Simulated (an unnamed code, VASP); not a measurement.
# HfO2 (P2_1/c) in two plane-wave programs

One calculation is typed for both programs; each brings its own data sets. How far apart do they land? The cell is taken from a series of runs on this material, whose earlier steps may have relaxed, scaled, displaced or heated it; both programs get it as it stands.

Method: plane waves, with VASP 6.6.1 beside it; PBE0 form with 25 % exact exchange, in the unnamed code.

### 1. Set-up

It takes space group P2_1/c (No. 14, monoclinic). The conventional cell has a = 5.096 Å, b = 5.178 Å, c = 5.271 Å, α = 90.00°, β = 99.61°, γ = 90.00°. Hf has 7 O at 2.04 to 2.23 Å nearest. Nearest to O lie 4 Hf at 2.14 to 2.23 Å. Nearest to O lie 3 Hf at 2.04 to 2.13 Å. Farther neighbours and most contacts between anions are not listed.

### 2. The unnamed code: single point, PBE0 form with 25 % exact exchange

The unnamed code runs on its PAW soft_1 files.

With cell and atoms fixed, the geometry can't cause a difference; cores, projectors, grids and the points listed under the comparison can.

Input file input.yaml:

```yaml
crystal:
  lattice:
    - [5.09606207, 0.0, -0.00164836]
    - [0.0, 5.17753054, 0.0]
    - [-0.87817712, 0.0, 5.19733713]
  atoms:
    - { symbol: Hf, position: [0.277155, 0.457022, 0.708187] }
    - { symbol: Hf, position: [0.722845, 0.957022, 0.791813] }
    - { symbol: Hf, position: [0.722845, 0.542978, 0.291813] }
    - { symbol: Hf, position: [0.277155, 0.042978, 0.208187] }
    - { symbol: O, position: [0.447132, 0.741797, 0.980022] }
    - { symbol: O, position: [0.552868, 0.241797, 0.519978] }
    - { symbol: O, position: [0.552868, 0.258203, 0.019978] }
    - { symbol: O, position: [0.447132, 0.758203, 0.480022] }
    - { symbol: O, position: [0.071295, 0.337466, 0.340782] }
    - { symbol: O, position: [0.928705, 0.837466, 0.159218] }
    - { symbol: O, position: [0.928705, 0.662534, 0.659218] }
    - { symbol: O, position: [0.071295, 0.162534, 0.840782] }
basis:
  ecutwfc: 420.0
  ecutrho_ratio: 4
  xc_grid: 2
  fft_grid_basis: typed
  precision: f64
kpoints:
  mp_grid: { grid: [2, 2, 2] }
  band_path: { path: [VBM, CBM], npoints: 1 }
hamiltonian:
  xc: { preset: pbe0, exx: 0.25 }
  pseudopotentials:
    kind: paw
    paw: { folder: soft_1, O: "soft_1/O.paw", Hf: "soft_1/Hf.paw" }
scf:
  max_iter: 60
  occupations: { method: fixed }
output:
  forces: true
checkpoint:
  write: "../host.a25.run"
  compress: false
  write_wavefunctions: true
  write_every: 100000
```

Run with:

```bash
$ dft run input.yaml --threads 32 --pin off --max-ram 84787MiB --backend cuda --events-out ev --progress --plain --runs-dir out --max-vram 78GiB
```

Numbers of over 12 decimals in the logs are rounded to 6 here.

Log:

```text
Engine: dft, aarch64-unknown-linux-gnu
Pseudopotentials: kind: paw
Pseudopotential: Hf, paw, valence charge 26, recommended cutoff 420 eV (normal), soft_1/Hf.paw
Pseudopotential: O, paw, valence charge 6, recommended cutoff 420 eV (normal), soft_1/O.paw
Functional definition: unnamed
  parameter a_1 = 0.25
  exchange = (1 - a_1)*pbe_x + a_1*exact_x
  correlation = pbe_c
davidson cushion auto → on  (no smearing: the cushion is to keep the highest requested band from converging to the state above it; pin scf.eigensolver.cushion to override)
[...]
Crystal: 12 atoms, lattice volume = 137.124 Å³
Basis set: ecut = 420 eV, 2689 PW (Γ), exchange–correlation on 72×72×72 points (8 copies of the dense FFT grid, shifted against one another)
Bands: 92, of which v1, the nominal top of the filled ones, is band 76 counted from 1 (75 counted from 0)
Symmetry: 4 space group operations
Space group: P21/c (ITA 14), of the structure as read, at distance tolerance 5.2e-5 Å
k-points: 8
Non-local potential: Hf, projectors of the file, l = 0: 3, l = 1: 2, l = 2: 2, l = 3: 3
Non-local potential: O, projectors of the file, l = 0: 2, l = 1: 2, l = 2: 1
PAW form: soft (Blöchl's): semilocal exchange-correlation on the pseudo side does not see the compensation charge
PAW frozen core: Hf, regenerated for the run's functional, and the local potential with it (the file was generated under x = pbe(κ = 0.804, μ = 0.219515), c = pbe(β = 0.066725))
PAW frozen core: O, regenerated for the run's functional, and the local potential with it (the file was generated under x = pbe(κ = 0.804, μ = 0.219515), c = pbe(β = 0.066725))
PAW one-centre angular grid: Hf, 590 points (default); XC on 64 Gauss nodes
PAW one-centre angular grid: O, 110 points (default); XC on 64 Gauss nodes
Initial density: superposition of atomic densities (chi_scale 0.1, normalization cell, long waves kept (reshape's long-wave potential 0.02 eV rms))
Initial wavefunctions: pseudopotential atomic-orbital guess
[...]
Functional: x = pbe(κ = 0.804, μ = 0.219515), c = pbe(β = 0.066725), warm-up for x = 0.75 pbe(κ = 0.804, μ = 0.219515) + 0.25 exact, c = pbe(β = 0.066725)
SCF iter   1: F=—  HF=-67452.269258 eV  |Δ(HF+E_count)|=         —  Δρ=8.57e-2  dr2=8.23e0  Hψ=2064
preconditioner: auto → none  [insulator: Δε(μ)=3.231 eV  Ē_g=19.341 eV  n_scr=48 (ndim 8)  ℏωp=38.1 eV  f_vac=0.007]
SCF iter   2: F=—  HF=-67450.215322 eV  |Δ(HF+E_count)|=    2.05e0  Δρ=3.60e-2  dr2=1.41e0  Hψ=2227
[...]
SCF iter   7: F=-67449.980040 eV  HF=-67449.980053 eV  |Δ(HF+E_count)|=   2.91e-3  Δρ=2.84e-4  dr2=4.49e-5  Hψ=1853
SCF 1 stopped early in 7 iterations: F = -67449.980040 eV  dr2 = 4.49e-5
  greatest PAW one-centre occupation: 0.999 electrons in one spin orbital (limit 2), on the Hf atom at site 3 (counted from 0), in its partial waves of l = 0
[...]
Exchange kernel: α = 0.2500, full range, Wigner–Seitz truncation, v(0) = 3649.5466 eV·Å³, q-mesh 2×2×2, nearest image of the exchange supercell L = 10.19 Å, pair-density grid 30×30×30, without the augmentation charges, whose exchange is taken in its separable form by FFT convolution over the k-point mesh (sized by the pseudopotential files, 36×36×36 at the most), smooth part of the exact exchange by density-matrix co
Frozen-core exchange: fock
SCF iter   1: F=—  HF=-67442.238268 eV  |Δ(HF+E_count)|=         —  Δρ=1.08e-2  dr2=1.84e-1  Hψ=3961
preconditioner: auto → none  [insulator: Δε(μ)=6.640 eV  Ē_g=22.529 eV  n_scr=48 (ndim 8)  ℏωp=38.1 eV  f_vac=0.077]
SCF iter   2: F=—  HF=-67442.033960 eV  |Δ(HF+E_count)|=   2.04e-1  Δρ=7.61e-3  dr2=4.99e-2  Hψ=3381
[...]
SCF iter   8: F=-67442.107367 eV  HF=-67442.107371 eV  |Δ(HF+E_count)|=   5.46e-5  Δρ=4.21e-5  dr2=1.04e-5  Hψ=1856
SCF 2 stopped early in 8 iterations: F = -67442.107367 eV  dr2 = 1.04e-5
  Residual-converged pass: ⟨swp⟩=4.0  Hψ=2533  notcnv=0  max |occ|·‖R‖ = 6.5e-6 eV (tolerance 6.7e-6 eV)  dr2=1.03e-5  dr2_onsite=3.34e-6  max |Δocc| = 0.0e0
  greatest PAW one-centre occupation: 1.002 electrons in one spin orbital (limit 2), on the Hf atom at site 3 (counted from 0), in its partial waves of l = 0
hybrid outer 1: dexx = +9.778e-2 eV, tail = 3.99e-3 eV
[...]
Exchange kernel: α = 0.2500, full range, Wigner–Seitz truncation, v(0) = 3649.5466 eV·Å³, q-mesh 2×2×2, nearest image of the exchange supercell L = 10.19 Å, pair-density grid 30×30×30, without the augmentation charges, whose exchange is taken in its separable form by FFT convolution over the k-point mesh (sized by the pseudopotential files, 36×36×36 at the most), smooth part of the exact exchange by density-matrix co
Frozen-core exchange: fock
SCF iter   1: F=—  HF=-67442.105326 eV  |Δ(HF+E_count)|=         —  Δρ=1.62e-4  dr2=2.16e-5  Hψ=1624
[...]
SCF iter   5: F=-67442.105343 eV  HF=-67442.105343 eV  |Δ(HF+E_count)|=   1.42e-7  Δρ=8.34e-7  dr2=2.34e-9  Hψ=2173
SCF 3 converged in 5 iterations: F = -67442.105343 eV  dr2 = 2.34e-9
  Residual-converged pass: ⟨swp⟩=2.6  Hψ=2090  notcnv=0  max |occ|·‖R‖ = 1.1e-6 eV (tolerance 1.1e-6 eV)  dr2=2.35e-9  dr2_onsite=3.31e-10  max |Δocc| = 0.0e0
hybrid outer 2: dexx = +9.675e-6 eV, tail = 7.14e-7 eV, Δε = 5.46e-3 eV (about 2.43e-4 eV left of the loop's levels), ΔF = 1.07e-2 eV/Å (tail 2.26e-3)
[...]
Frozen-core exchange: fock
SCF iter   1: F=—  HF=-67442.105343 eV  |Δ(HF+E_count)|=         —  Δρ=4.72e-6  dr2=2.96e-8  Hψ=1716
[...]
SCF iter   2: F=-67442.105343 eV  HF=-67442.105343 eV  |Δ(HF+E_count)|=   5.38e-9  Δρ=1.03e-6  dr2=1.76e-9  Hψ=2354
SCF 4 converged in 2 iterations: F = -67442.105343 eV  dr2 = 1.76e-9
[...]
hybrid outer 3: dexx = +9.376e-9 eV, tail = 5.28e-9 eV, Δε = 1.11e-4 eV (about 1.96e-5 eV left of the loop's levels), ΔF = 1.23e-4 eV/Å (tail 3.75e-4)
[...]
NSCF: frozen V_eff on 80 k-points
[...]
NSCF: frozen V_eff on 80 k-points
[...]
NSCF: frozen V_eff on 80 k-points
[...]
NSCF: frozen V_eff on 80 k-points
[...]
NSCF: frozen V_eff on 7 k-points
[...]
NSCF: frozen V_eff on 17 k-points
[...]
NSCF: frozen V_eff on 27 k-points
[...]
NSCF: frozen V_eff on 14 k-points
[...]
NSCF: frozen V_eff on 7 k-points
[...]
NSCF: frozen V_eff on 2 k-points
hybrid SCF converged: 3 outer / 15 inner (+7 warm-up), last move |dexx| = 9.38e-9 eV, tail = 5.28e-9 eV
Stability not checked: this state was not tested for a lower state beside it, because the functional holds exact exchange (a hybrid, or Hartree-Fock), whose exchange loop this test does not read (fock_operator; see scf.lower_state_search)
Free energy (F): -67442.105343 eV
Frozen-core exchange: fock
Harris-Foulkes:  -67442.105343 eV  (|F-HF|=1.46e-10)
Internal energy: -67442.105343 eV  (E = F + TS)
E sigma→0 (E₀):  -67442.105343 eV
Fermi energy:    11.685562 eV
--- Per-component energies (eV) ---
  E_band       = -598.546440
  E_kinetic    = 2969.941949
  E_local      = -29421.035997  (includes V_loc(G=0)·N_el)
  E_nonlocal   = 612.443962
  E_hartree    = 13987.748277
  E_xc         = -1259.539134
  E_vxc        = -1347.292682  (∫ρ·V_xc dr)
  E_exx        = -682.110757  (= α·E_x^exact, valence–valence)
  E_paw        = -31743.420423  (= ΣΔE_a)
  E_vpaw       = -23.883954  (= ΣTr[D̂ρ^β])
  E_aug_tail   = 0.006430  (compensation charges beyond the density's cutoff)
  E_ewald      = -21910.386776
  E_core_change = 4.247125  (= ΣΔE_core)
  E_smearing   = -0.000000  (= −TS)
  E_closure    = 0.000000  (closes the sum)
  Σ components = -67442.105343   (vs F -67442.105343, Δ=0.00e0)
--- Forces (eV/Å), atoms counted from 1 ---
  atom   1  Hf    -0.14544071     0.06561101    -0.07282551
  atom   2  Hf     0.14544071     0.06561101     0.07282551
  atom   3  Hf     0.14544071    -0.06561101     0.07282551
  atom   4  Hf    -0.14544071    -0.06561101    -0.07282551
  atom   5  O      0.04253998     0.00387528     0.00516981
  atom   6  O     -0.04253998     0.00387528    -0.00516981
  [... 6 more lines of this table ...]
  max |Σ_I F_I| component: 5.42e-20 eV/Å
--- Band table (eV; the first three rows and the last of 8) ---
  k-point 0: bands = ["-51.3052", "-51.2801", "-51.2763", "-51.2752", "-19.1257", "-19.0845", "-19.0694", "-18.7989", "-18.7265", "-18.6852", "-18.6343", "-18.6071", "-18.5640", "-18.5422", "-18.4962"
  k-point 1: bands = ["-51.2919", "-51.2919", "-51.2764", "-51.2764", "-18.9630", "-18.9630", "-18.9328", "-18.9328", "-18.7973", "-18.7973", "-18.5987", "-18.5987", "-18.5835", "-18.5835", "-18.5286"
  k-point 2: bands = ["-51.2943", "-51.2943", "-51.2741", "-51.2741", "-18.9964", "-18.9964", "-18.8696", "-18.8696", "-18.8046", "-18.8046", "-18.6554", "-18.6554", "-18.6141", "-18.6141", "-18.4658"
  k-point 7: bands = ["-51.2878", "-51.2878", "-51.2805", "-51.2805", "-19.1038", "-19.1038", "-19.0581", "-19.0581", "-18.6296", "-18.6296", "-18.5648", "-18.5648", "-18.5535", "-18.5535", "-18.4808"
  guard bands above this table: 9 of the run's 92 bands. The solve was not asked for them (output.publish_guard_bands: true or output.eigenvalues: true publishes all)
```

The job ended after 3 min (1 × NVIDIA GB200 (shared by up to 2 runs) with 32 threads of Arm Neoverse V2, shared host; peak memory 1.4 GiB).

[end of part 1 of 2]

[Lines on the potential files, build, host, timing and source positions are cut from VASP's logs without a mark.]

[Logs are printed without paths, hosts, clocks, repeated set-up lines and the standing remarks that a program may print on its own settings, such as how far it seeks lower states.]

[Hosts, paths, dates, database ids (printed as entryN), source tags and the programs' standing remarks are cut or masked in the printed files.]

[VASP runs that did not converge can be left out without a line of their own.]
